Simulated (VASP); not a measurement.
# HfGeS (P4/nmm) in VASP: electric field gradients with PBE

Aim: the electric field gradients of HfGeS with PBE.

Everything below comes from runs of VASP 6.6.1. Logs are shortened: lines on timing, memory, paths and dates and some standing lists are left out, and cuts for length are marked.

### 1 Starting point

The structure is tetragonal, space group P4/nmm (No. 129). The conventional cell has a = 3.610 Å, b = 3.610 Å, c = 7.940 Å, α = 90.00°, β = 90.00°, γ = 90.00°. Around Hf (site symmetry 4mm) lie 5 S at 2.69 to 2.72 Å and 4 Ge at 2.83 Å. Around Ge (site symmetry -4m2) lie 4 Ge at 2.55 Å and 4 Hf at 2.83 Å. S (site symmetry 4mm) has 5 Hf at 2.69 to 2.72 Å as nearest neighbours.

### 2 Electric field gradients, PBE

The input, INCAR:

```
SYSTEM = HfGeS
ALGO = Normal ; EDIFF = 1E-8
ENCUT = 520 ; GGA = PE
ISIF = 2 ; ISMEAR = -1
LASPH = .True. ; LCHARG = .False.
LEFG = .True. ; LREAL = .False.
LWAVE = .False. ; NBANDS = 39
NELM = 100 ; PREC = Accurate
SIGMA = 0.02
```

The input, KPOINTS:

```
k-points
0
Gamma
  7 7 3
  0 0 0
```

The input, POSCAR:

```
HfGeS
1.0
    3.6100000000      0.0000000000      0.0000000000
    0.0000000000      3.6100000000      0.0000000000
    0.0000000000      0.0000000000      7.9400000000
Hf Ge S
2 2 2
Direct
    0.0000000000      0.5000000000      0.2750000000
    0.5000000000      0.0000000000      0.7250000000
    0.0000000000      0.0000000000      0.0000000000
    0.5000000000      0.5000000000      0.0000000000
    0.0000000000      0.5000000000      0.6170000000
    0.5000000000      0.0000000000      0.3830000000
```

Potentials or basis: VASP PAW PBE potentials, release 64 (Hf_pv, Ge_d, S).

Command:

```bash
$ cat potpaw_PBE.64/Hf_pv/POTCAR potpaw_PBE.64/Ge_d/POTCAR potpaw_PBE.64/S/POTCAR > POTCAR
$ mpirun -np 1 vasp_std > vasp.out
```

OUTCAR:

```text
SYSTEM = HfGeS
   EDIFF = 1E-8
   ENCUT = 520
   GGA = PE
   ISIF = 2
   ISMEAR = -1
   LASPH = .True.
   LREAL = .False.
   NELM = 100
   PREC = Accurate

 ion  position               nearest neighbor table
   1  0.000  0.500  0.275-   6 2.69   6 2.69   6 2.69   6 2.69   5 2.72   3 2.83   4 2.83   4 2.83
                             3 2.83
   2  0.500  0.000  0.725-   5 2.69   5 2.69   5 2.69   5 2.69   6 2.72   3 2.83   3 2.83   4 2.83
                             4 2.83
   3  0.000  0.000  0.000-   4 2.55   4 2.55   4 2.55   4 2.55   2 2.83   2 2.83   1 2.83   1 2.83

   4  0.500  0.500  0.000-   3 2.55   3 2.55   3 2.55   3 2.55   2 2.83   1 2.83   1 2.83   2 2.83

   5  0.000  0.500  0.617-   2 2.69   2 2.69   2 2.69   2 2.69   1 2.72
   6  0.500  0.000  0.383-   1 2.69   1 2.69   1 2.69   1 2.69   2 2.72

  LATTYP: Found a simple tetragonal cell.
 ALAT       =     3.6100000000
 C/A-ratio  =     2.1994459834

  Lattice vectors:

 A1 = (   3.6100000000,   0.0000000000,   0.0000000000)
 A2 = (   0.0000000000,   3.6100000000,   0.0000000000)
 A3 = (   0.0000000000,   0.0000000000,   7.9400000000)

Analysis of symmetry for initial positions (statically):
=====================================================================
 Subroutine PRICEL returns:
 Original cell was already a primitive cell.

 Routine SETGRP: Setting up the symmetry group for a
 simple tetragonal supercell.

 Subroutine GETGRP returns: Found 16 space group operations
 (whereof  8 operations were pure point group operations)
 out of a pool of 16 trial point group operations.

The static configuration has the point symmetry D_2d.
 The point group associated with its full space group is D_4h.

Analysis of symmetry for dynamics (positions and initial velocities):
=====================================================================
 Subroutine PRICEL returns:
 Original cell was already a primitive cell.

 Routine SETGRP: Setting up the symmetry group for a
 simple tetragonal supercell.

 Subroutine GETGRP returns: Found 16 space group operations
 (whereof  8 operations were pure point group operations)
 out of a pool of 16 trial point group operations.

[... 158 lines left out ...]
 Fermi energy:         8.0931649185

 k-point     1 :       0.0000    0.0000    0.0000
  band No.  band energies     occupation
      1     -23.8830      2.00000
      2     -23.8574      2.00000
      3     -23.8574      2.00000
      4     -23.8540      2.00000
      5     -23.8540      2.00000
      6     -23.8487      2.00000
[... 829 lines left out ...]
     38      11.4736      0.00000
     39      12.4171      0.00000

------------------------ aborting loop because EDIFF is reached ----------------------------------------

  FORCE on cell =-STRESS in cart. coord.  units (eV):
  Direction    XX          YY          ZZ          XY          YZ          ZX
  --------------------------------------------------------------------------------------
  -------------------------------------------------------------------------------------
  Total        1.4207689      1.4207689      1.4527531      0.0000000      0.0000000      0.0000000
  in kB       21.9988062     21.9988062     22.4940416      0.0000000      0.0000000      0.0000000
  external PRESSURE =      22.1638847 kB  Pullay stress =       0.0000000 kB

 VOLUME and BASIS-vectors are now :
 -----------------------------------------------------------------------------
  energy-cutoff  :      520.00
  volume of cell :      103.47
      direct lattice vectors                 reciprocal lattice vectors
     3.610000000  0.000000000  0.000000000     0.277008310  0.000000000  0.000000000
     0.000000000  3.610000000  0.000000000     0.000000000  0.277008310  0.000000000
     0.000000000  0.000000000  7.940000000     0.000000000  0.000000000  0.125944584

 POSITION                                       TOTAL-FORCE (eV/Angst)
 -----------------------------------------------------------------------------------
      0.00000      1.80500      2.18350        -0.000000      0.000000      0.081697
      1.80500      0.00000      5.75650        -0.000000     -0.000000     -0.081697
      0.00000      0.00000      0.00000         0.000000     -0.000000      0.000000
      1.80500      1.80500      0.00000        -0.000000      0.000000      0.000000
      0.00000      1.80500      4.89898        -0.000000      0.000000      0.180836
      1.80500      0.00000      3.04102        -0.000000      0.000000     -0.180836
 -----------------------------------------------------------------------------------
    total drift:                                0.000000      0.000000     -0.000000

  FREE ENERGIE OF THE ION-ELECTRON SYSTEM (eV)
  ---------------------------------------------------
  free  energy   TOTEN  =       -43.4239595874 eV

  energy  without entropy=      -43.4215315836  energy(sigma->0) =      -43.42274559

 Electric field gradients (V/A^2)
---------------------------------------------------------------------
 ion       V_xx      V_yy      V_zz      V_xy      V_xz      V_yz
---------------------------------------------------------------------
   1      43.713    43.713   -87.426     0.000    -0.000     0.000
   2      43.713    43.713   -87.426     0.000     0.000    -0.000
   3      55.221    55.221  -110.441     0.000    -0.000     0.000
   4      55.221    55.221  -110.441    -0.000    -0.000    -0.000
   5      11.453    11.453   -22.905     0.000     0.000     0.000
   6      11.453    11.453   -22.905    -0.000     0.000     0.000
---------------------------------------------------------------------

 Electric field gradients after diagonalization (V/A^2)
 (convention: |V_zz| > |V_xx| > |V_yy|)
----------------------------------------------------------------------
 ion       V_xx      V_yy      V_zz     asymmetry (V_yy - V_xx)/ V_zz
----------------------------------------------------------------------
   1      43.713    43.713   -87.426       0.000
   2      43.713    43.713   -87.426       0.000
   3      55.221    55.221  -110.441       0.000
   4      55.221    55.221  -110.441       0.000
   5      11.453    11.453   -22.905       0.000
   6      11.453    11.453   -22.905       0.000
----------------------------------------------------------------------

           NMR quadrupolar parameters

 Cq : quadrupolar parameter    Cq=e*Q*V_zz/h
 eta: asymmetry parameters     (V_yy - V_xx)/ V_zz
 Q  : nuclear electric quadrupole moment in mb (millibarn)
----------------------------------------------------------------------
 ion       Cq(MHz)       eta       Q (mb)
----------------------------------------------------------------------
   1      -0.211       0.000       1.000
   2      -0.211       0.000       1.000
   3      -0.267       0.000       1.000
   4      -0.267       0.000       1.000
   5      -0.055       0.000       1.000
   6      -0.055       0.000       1.000
----------------------------------------------------------------------
```

OSZICAR:

```text
N       E                     dE             d eps       ncg     rms          rms(c)
DAV:   1     0.571939379067E+03    0.57194E+03   -0.29038E+04  1947   0.318E+03
DAV:   2     0.537900979186E+02   -0.51815E+03   -0.49475E+03  1560   0.831E+02
DAV:   3    -0.398469275936E+02   -0.93637E+02   -0.90868E+02  1784   0.181E+02
DAV:   4    -0.458511143834E+02   -0.60042E+01   -0.59445E+01  2032   0.500E+01
DAV:   5    -0.459935524749E+02   -0.14244E+00   -0.14224E+00  1970   0.856E+00    0.576E+01
DAV:   6    -0.434876506604E+02    0.25059E+01   -0.74119E+00  2146   0.105E+01    0.382E+01
DAV:   7    -0.434756774679E+02    0.11973E-01   -0.15127E+00  2129   0.830E+00    0.694E+00
DAV:   8    -0.434260817399E+02    0.49596E-01   -0.22731E-01  1864   0.236E+00    0.143E+00
DAV:   9    -0.434239809069E+02    0.21008E-02   -0.26364E-02  2144   0.148E+00    0.390E-01
DAV:  10    -0.434239733863E+02    0.75207E-05   -0.12718E-03  1962   0.221E-01    0.146E-01
DAV:  11    -0.434239615597E+02    0.11827E-04   -0.14447E-04  2264   0.111E-01    0.490E-02
DAV:  12    -0.434239590379E+02    0.25218E-05   -0.14720E-05  2298   0.362E-02    0.208E-02
DAV:  13    -0.434239594436E+02   -0.40572E-06   -0.15306E-06  1912   0.799E-03    0.775E-03
DAV:  14    -0.434239595234E+02   -0.79762E-07   -0.23069E-07  2158   0.508E-03    0.292E-03
DAV:  15    -0.434239595587E+02   -0.35358E-07   -0.29404E-08  1632   0.135E-03    0.134E-03
DAV:  16    -0.434239595829E+02   -0.24197E-07   -0.62279E-09  1151   0.497E-04    0.274E-04
DAV:  17    -0.434239595874E+02   -0.45102E-08   -0.13890E-09  1179   0.257E-04
   1 F= -.43423960E+02 E0= -.43422746E+02  d E =-.242800E-02
```

Wall time 82 s (1 thread of Intel Xeon Platinum 8488C (Sapphire Rapids), shared host); peak memory 0.24 GiB.

Results:

| Item | Value |
| --- | --- |
| Free energy | -43.4240 eV |
| Pressure | 2.2 GPa |
| Largest force | 0.181 eV/Å |
| Band gap on the k mesh | none (metal or under the smearing width) |

Forces in eV/Å, atoms in the order of the input:
```
Hf   0.000  0.000  0.082
Hf   0.000  0.000 -0.082
Ge   0.000  0.000  0.000
Ge   0.000  0.000  0.000
S    0.000  0.000  0.181
S    0.000  0.000 -0.181
```

Levels at points of the mesh, in eV from the Fermi level:
| k point | band 27 | band 28 | band 29 | band 30 | band 31 | band 32 | band 33 | band 34 |
| --- | --- | --- | --- | --- | --- | --- | --- | --- |
| (0.00, 0.00, 0.00) | -2.68 | -2.68 | -2.56 | -1.68 | -0.52 | 0.26 | 1.02 | 1.20 |

Electric field gradients, principal values (V/Å²):
| atom | Vxx | Vyy | Vzz |
| --- | --- | --- | --- |
| 1 Hf | 43.713 | 43.713 | -87.426 |
| 2 Hf | 43.713 | 43.713 | -87.426 |
| 3 Ge | 55.221 | 55.221 | -110.441 |
| 4 Ge | 55.221 | 55.221 | -110.441 |
| 5 S | 11.453 | 11.453 | -22.905 |
| 6 S | 11.453 | 11.453 | -22.905 |
